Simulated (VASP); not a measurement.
# CoGe (P2_13) in VASP: single point with PBEsol+D3(BJ)

Aim: the single point of CoGe with PBEsol+D3(BJ).

Program: VASP 6.6.1. These are calculated values, not measurements. Logs are shortened: lines on timing, memory, paths and dates and some standing lists are left out, and cuts for length are marked.

### Step 1. The cell of the first run

The structure is cubic, space group P2_13 (No. 198). Conventional cell: a = 4.522 Å, b = 4.522 Å, c = 4.522 Å, α = 90.00°, β = 90.00°, γ = 90.00°. Co (site symmetry 3) has 7 Ge at 2.35 to 2.52 Å and 6 Co at 2.78 Å within 3.1 Å. Within 3.1 Å of Ge (site symmetry 3) lie 7 Co at 2.35 to 2.52 Å and 6 Ge at 2.80 Å.

### Step 2. Single point, PBEsol+D3(BJ), collinear spin, ferromagnetic start

Contents of INCAR:

```
PREC = Accurate
ENCUT = 520
EDIFF = 1E-6
ISMEAR = -1
SIGMA = 0.1
LREAL = False
LASPH = True
NELM = 150
ALGO = Normal
ISIF = 2
LWAVE = False
LCHARG = True
ISPIN = 2
MAGMOM = 3.2 3.2 3.2 3.2 0 0 0 0
LORBIT = 11
LMAXMIX = 4
GGA = PS
IVDW = 12
LELF = True
LVHAR = True
NBANDS = 60
```

Contents of KPOINTS:

```
Automatic mesh
0
Gamma
  7 7 7
```

Contents of POSCAR:

```
CoGe
1.0
    4.5221799395      0.0000000000      0.0000000000
    0.0000000000      4.5221799395      0.0000000000
    0.0000000000      0.0000000000      4.5221799395
Co Ge
4 4
Direct
    0.1404838449      0.1404838449      0.1404838449
    0.3595161551      0.8595161551      0.6404838449
    0.6404838449      0.3595161551      0.8595161551
    0.8595161551      0.6404838449      0.3595161551
    0.8406759091      0.8406759091      0.8406759091
    0.6593240909      0.1593240909      0.3406759091
    0.3406759091      0.6593240909      0.1593240909
    0.1593240909      0.3406759091      0.6593240909
```

Potentials or basis: VASP PAW PBE potentials, release 64 (Co, Ge_d).

Command:

```sh
$ cat potpaw_PBE.64/Co/POTCAR potpaw_PBE.64/Ge_d/POTCAR > POTCAR
$ mpirun -np 1 vasp_std > vasp.out
```

OUTCAR:

```text
PREC = Accurate
   ENCUT = 520
   EDIFF = 1E-6
   ISMEAR = -1
   LREAL = False
   LASPH = True
   NELM = 150
   ISIF = 2
   ISPIN = 2
   LORBIT = 11
   GGA = PS
   IVDW = 12
 IVDW          = 12

 ion  position               nearest neighbor table
   1  0.140  0.140  0.140-   5 2.35   6 2.36   7 2.36   8 2.36   7 2.52   8 2.52   6 2.52   3 2.78
                             4 2.78   2 2.78   2 2.78   4 2.78   3 2.78
   2  0.360  0.860  0.640-   6 2.35   5 2.36   7 2.36   8 2.36   7 2.52   8 2.52   5 2.52   1 2.78
                             1 2.78   3 2.78   3 2.78   4 2.78   4 2.78
   3  0.640  0.360  0.860-   7 2.35   6 2.36   5 2.36   8 2.36   8 2.52   6 2.52   5 2.52   1 2.78
                             4 2.78   2 2.78   2 2.78   4 2.78   1 2.78
   4  0.860  0.640  0.360-   8 2.35   6 2.36   7 2.36   5 2.36   6 2.52   5 2.52   7 2.52   1 2.78
                             3 2.78   2 2.78   1 2.78   2 2.78   3 2.78
   5  0.841  0.841  0.841-   1 2.35   2 2.36   3 2.36   4 2.36   3 2.52   4 2.52   2 2.52   6 2.80
                             7 2.80   8 2.80   6 2.80   8 2.80   7 2.80
   6  0.659  0.159  0.341-   2 2.35   1 2.36   3 2.36   4 2.36   3 2.52   4 2.52   1 2.52   8 2.80
                             5 2.80   5 2.80   7 2.80   7 2.80   8 2.80
   7  0.341  0.659  0.159-   3 2.35   2 2.36   1 2.36   4 2.36   4 2.52   2 2.52   1 2.52   8 2.80
                             5 2.80   8 2.80   6 2.80   6 2.80   5 2.80
   8  0.159  0.341  0.659-   4 2.35   2 2.36   3 2.36   1 2.36   2 2.52   1 2.52   3 2.52   7 2.80
                             5 2.80   7 2.80   5 2.80   6 2.80   6 2.80

  LATTYP: Found a simple cubic cell.
 ALAT       =     4.5221799395

  Lattice vectors:

 A1 = (   4.5221799395,   0.0000000000,   0.0000000000)
 A2 = (   0.0000000000,   4.5221799395,   0.0000000000)
 A3 = (   0.0000000000,   0.0000000000,   4.5221799395)

Analysis of symmetry for initial positions (statically):
=====================================================================
 Subroutine PRICEL returns:
 Original cell was already a primitive cell.

 Routine SETGRP: Setting up the symmetry group for a
 simple cubic supercell.

 Subroutine GETGRP returns: Found 12 space group operations
 (whereof  3 operations were pure point group operations)
 out of a pool of 48 trial point group operations.

The static configuration has the point symmetry C_3 .
 The point group associated with its full space group is T   .

Analysis of symmetry for dynamics (positions and initial velocities):
=====================================================================
 Subroutine PRICEL returns:
 Original cell was already a primitive cell.

 Routine SETGRP: Setting up the symmetry group for a
 simple cubic supercell.

 Subroutine GETGRP returns: Found 12 space group operations
 (whereof  3 operations were pure point group operations)
 out of a pool of 48 trial point group operations.

The dynamic configuration has the point symmetry C_3 .
 The point group associated with its full space group is T   .

Analysis of structural, dynamic, and magnetic symmetry:
=====================================================================
 Subroutine PRICEL returns:
 Original cell was already a primitive cell.

 Routine SETGRP: Setting up the symmetry group for a
 simple cubic supercell.

 Subroutine GETGRP returns: Found 12 space group operations
 (whereof  3 operations were pure point group operations)
 out of a pool of 48 trial point group operations.

The overall configuration has the point symmetry C_3 .
 The point group associated with its full space group is T   .

 Subroutine INISYM returns: Found 12 space group operations
 (whereof  3 operations are pure point group operations),
 and found     1 'primitive' translations

----------------------------------------------------------------------------------------

                                     Primitive cell

  volume of cell :      92.4791

  direct lattice vectors                    reciprocal lattice vectors
     4.522179939  0.000000000  0.000000000     0.221132289  0.000000000  0.000000000
     0.000000000  4.522179939  0.000000000     0.000000000  0.221132289  0.000000000
     0.000000000  0.000000000  4.522179939     0.000000000  0.000000000  0.221132289

  length of vectors
     4.522179939  4.522179939  4.522179939     0.221132289  0.221132289  0.221132289

  position of ions in fractional coordinates (direct lattice)
     0.140483845  0.140483845  0.140483845
     0.359516155  0.859516155  0.640483845
     0.640483845  0.359516155  0.859516155
     0.859516155  0.640483845  0.359516155
     0.840675909  0.840675909  0.840675909
     0.659324091  0.159324091  0.340675909
     0.340675909  0.659324091  0.159324091
     0.159324091  0.340675909  0.659324091

  ion indices of the primitive-cell ions
   primitive index   ion index
                 1           1
                 2           2
                 3           3
                 4           4
                 5           5
                 6           6
                 7           7
                 8           8

----------------------------------------------------------------------------------------

 KPOINTS: Automatic mesh

Automatic generation of k-mesh.
 Grid dimensions read from file:
 generate k-points for:    7    7    7

 Generating k-lattice:

  Cartesian coordinates                     Fractional coordinates (reciprocal lattice)
     0.031590327  0.000000000  0.000000000     0.142857143  0.000000000  0.000000000
     0.000000000  0.031590327  0.000000000     0.000000000  0.142857143  0.000000000
     0.000000000  0.000000000  0.031590327     0.000000000  0.000000000  0.142857143

  Length of vectors
     0.031590327  0.031590327  0.031590327

  Shift w.r.t. Gamma in fractional coordinates (k-lattice)
     0.000000000  0.000000000  0.000000000

 Subroutine IBZKPT returns following result:
 ===========================================

 Found     24 irreducible k-points:

 Following reciprocal coordinates:
            Coordinates               Weight
  0.000000  0.000000  0.000000      1.000000
  0.142857  0.000000  0.000000      6.000000
  0.285714  0.000000  0.000000      6.000000
  0.428571  0.000000  0.000000      6.000000
  0.142857  0.142857  0.000000     12.000000
  0.285714  0.142857  0.000000     12.000000
[... 16 lines left out ...]
  0.428571  0.428571  0.285714     24.000000
  0.428571  0.428571  0.428571      8.000000
   k-points           NKPTS =     24   k-points in BZ     NKDIM =     24   number of bands    NBANDS=     60
   number of dos      NEDOS =    301   number of ions     NIONS =      8
   total plane-waves  NPLWV =  46656
   dimension x,y,z NGX =    36 NGY =   36 NGZ =   36
   dimension x,y,z NGXF=    72 NGYF=   72 NGZF=   72
   ions per type =               4   4
   NGX,Y,Z   is equivalent  to a cutoff of  13.23, 13.23, 13.23 a.u.
   NGXF,Y,Z  is equivalent  to a cutoff of  26.47, 26.47, 26.47 a.u.
 SYSTEM =  unknown system
   PREC   = accura    normal or accurate (medium, high low for compatibility)
   ISTART =      0    job   : 0-new  1-cont  2-samecut
   ICHARG =      2    charge: 1-file 2-atom 10-const
   ISPIN  =      2    spin polarized calculation?
   LNONCOLLINEAR =      F non collinear calculations
   LSORBIT =      F    spin-orbit coupling
   LASPH  =      T    aspherical Exc in radial PAW
   ENCUT  =  520.0 eV  38.22 Ry    6.18 a.u.   8.41  8.41  8.41*2*pi/ulx,y,z
   NELM   =    150;   NELMIN=  2; NELMDL= -5     # of ELM steps
   EDIFF  = 0.1E-05   stopping-criterion for ELM
   LREAL  =      F    real-space projection
   EDIFFG = 0.1E-04   stopping-criterion for IOM
   NSW    =      0    number of steps for IOM
   IBRION =     -1    ionic relax: 0-MD 1-quasi-New 2-CG
   NFREE  =      0    steps in history (QN), initial steepest desc. (CG)
   ISIF   =      2    stress and relaxation
   ISYM   =      2    0-nonsym 1-usesym 2-fastsym
   POTIM  = 0.5000    time-step for ionic-motion
   TEBEG  =    0.0;   TEEND  =   0.0 temperature during run
   PSTRESS=    0.0 pullay stress
   NELECT =      92.0000    total number of electrons
   NUPDOWN=      -1.0000    fix difference up-down
   EMIN   =  10.00;   EMAX   =-10.00  energy-range for DOS
   EFERMI =   0.00;   METHOD = LEGACY
   ISMEAR =    -1;   SIGMA  =   0.10  broadening in eV -4-tet -1-fermi 0-gaus
   EFERMI_NEDOS =   21; number of points for ismear=-14 and -15
   IALGO  =     38    algorithm
   IMIX   =      4    mixing-type and parameters
     AMIX     =   0.40;   BMIX     =  1.00
     AMIX_MAG =   1.60;   BMIX_MAG =  1.00
  volume/ion in A,a.u.               =      11.56        78.01
  Fermi-wavevector in a.u.,A,eV,Ry     =   1.634267  3.088316 36.338817  2.670828
  Thomas-Fermi vector in A             =   2.725934
   LORBIT       =     11    0 simple, 1 ext, 2 COOP (PROOUT), +10 PAW based schemes
   GGA     = PS    functional components
   LHFCALC =     F    Hartree Fock is set to
   AEXX    =    0.0000 exact exchange contribution
   IVDW    =    12    specifies the selected vdW correction
   LEPSILON=     F    determine dielectric tensor
   LRPA    =     F    only Hartree local field effects (RPA)
 spin polarized calculation
  energy-cutoff  :      520.00
  volume of cell :       92.48
 maximum number of plane-waves:      2517
 NGX is ok and might be reduce to    36
   NGX = 17   NGY = 17   NGZ = 17

 number of electron      92.0000065 magnetization      -0.0948902

 number of electron      92.0000065 magnetization       0.0000115

 Free energy of the ion-electron system (eV)
  ---------------------------------------------------
  ext. energy  EPLUGINS =         0.00000000
  ---------------------------------------------------
  free energy    TOTEN  =       -53.11463037 eV

  energy without entropy =      -53.01625462  energy(sigma->0) =      -53.06544249

 E-fermi :  11.1298     XC(G=0): -13.6639

 val. band max:       11.0491319128   @ k =   0.4286   0.4286   0.4286
 cond. band min:      11.2070256600   @ k =   0.4286   0.4286   0.2857
 fundamental gap:      0.1578937472
 Fermi energy:        11.1298092022

 spin component 1

 k-point     1 :       0.0000    0.0000    0.0000
  band No.  band energies     occupation
      1     -13.7335      1.00000
      2     -13.7335      1.00000
      3     -13.7335      1.00000
      4     -13.6871      1.00000
      5     -13.6871      1.00000
      6     -13.6871      1.00000
[... 1453 lines left out ...]
     57      18.4528      0.00000
     58      19.0058      0.00000
 Fermi energy:        11.1298092022

 spin component 2

 k-point     1 :       0.0000    0.0000    0.0000
  band No.  band energies     occupation
      1     -13.7336      1.00000
      2     -13.7336      1.00000
      3     -13.7336      1.00000
      4     -13.6871      1.00000
      5     -13.6871      1.00000
      6     -13.6871      1.00000
[... 1453 lines left out ...]
     57      18.4528      0.00000
     58      19.0058      0.00000
 [bands above 58 left out]

------------------------ aborting loop because EDIFF is reached ----------------------------------------

 Edisp (eV)   -3.53718

 E8    (eV) :    -2.3532

  FORCE on cell =-STRESS in cart. coord.  units (eV):
  Direction    XX          YY          ZZ          XY          YZ          ZX
  --------------------------------------------------------------------------------------
  -------------------------------------------------------------------------------------
  Total       0.11809     0.11809     0.11809    -0.00000     0.00000     0.00000
  in kB       2.04591     2.04591     2.04591    -0.00000     0.00000     0.00000
  external pressure =        2.05 kB  Pullay stress =        0.00 kB

 VOLUME and BASIS-vectors are now :
 -----------------------------------------------------------------------------
  energy-cutoff  :      520.00
  volume of cell :       92.48
      direct lattice vectors                 reciprocal lattice vectors
     4.522179939  0.000000000  0.000000000     0.221132289  0.000000000  0.000000000
     0.000000000  4.522179939  0.000000000     0.000000000  0.221132289  0.000000000
     0.000000000  0.000000000  4.522179939     0.000000000  0.000000000  0.221132289

 POSITION                                       TOTAL-FORCE (eV/Angst)
 -----------------------------------------------------------------------------------
      0.63529      0.63529      0.63529         0.004317      0.004317      0.004317
      1.62580      3.88689      2.89638        -0.004317     -0.004317      0.004317
      2.89638      1.62580      3.88689         0.004317     -0.004317     -0.004317
      3.88689      2.89638      1.62580        -0.004317      0.004317     -0.004317
      3.80169      3.80169      3.80169        -0.000063     -0.000063     -0.000063
      2.98158      0.72049      1.54060         0.000063      0.000063     -0.000063
      1.54060      2.98158      0.72049        -0.000063      0.000063      0.000063
      0.72049      1.54060      2.98158         0.000063     -0.000063      0.000063
 -----------------------------------------------------------------------------------
    total drift:                                0.000000      0.000000     -0.000000

  FREE ENERGIE OF THE ION-ELECTRON SYSTEM (eV)
  ---------------------------------------------------
  free  energy   TOTEN  =       -56.6518111891 eV

  energy  without entropy=      -56.5534354385  energy(sigma->0) =      -56.60262331

 total charge

# of ion       s       p       d       tot
------------------------------------------
    1        0.407   0.554   7.573   8.534
    2        0.407   0.554   7.573   8.534
    3        0.407   0.554   7.573   8.534
    4        0.407   0.554   7.573   8.534
    5        1.105   1.296  10.157  12.558
    6        1.105   1.296  10.157  12.558
    7        1.105   1.296  10.157  12.558
    8        1.105   1.296  10.157  12.558
--------------------------------------------------
tot          6.046   7.401  70.923  84.370

 magnetization (x)

# of ion       s       p       d       tot
------------------------------------------
    1       -0.000   0.000   0.000   0.000
    2       -0.000   0.000   0.000   0.000
    3       -0.000   0.000   0.000   0.000
    4       -0.000   0.000   0.000   0.000
    5       -0.000  -0.000  -0.000  -0.000
    6       -0.000  -0.000  -0.000  -0.000
    7       -0.000  -0.000  -0.000  -0.000
    8       -0.000  -0.000  -0.000  -0.000
--------------------------------------------------
tot         -0.000  -0.000   0.000   0.000
```

It took 9.1 min on 1 thread of Intel Xeon 8259CL, shared host; peak memory 0.36 GiB.

Results:

| Property | Result |
| --- | --- |
| Free energy | -56.6518 eV |
| Pressure | 0.2 GPa |
| Largest force | 0.007 eV/Å |
| Band gap on the k mesh | zero (filled and empty bands overlap) |
| Net moment | 0.00 μB per cell |
| Valence electrons inside the program's atomic spheres | Co 8.53; Ge 12.56 |
| Dispersion energy per atom | -0.442 eV |

Forces on the atoms (eV/Å):
```
Co   0.004  0.004  0.004
Co  -0.004 -0.004  0.004
Co   0.004 -0.004 -0.004
Co  -0.004  0.004 -0.004
Ge   0.000  0.000  0.000
Ge   0.000  0.000  0.000
Ge   0.000  0.000  0.000
Ge   0.000  0.000  0.000
```

Caveat: the moments typed at the start vanished in this run; the PAW data sets were made with another functional, which shifts forces and pressure a little.

The gap in the log of VASP goes by the Fermi energy; the results here count the filled bands.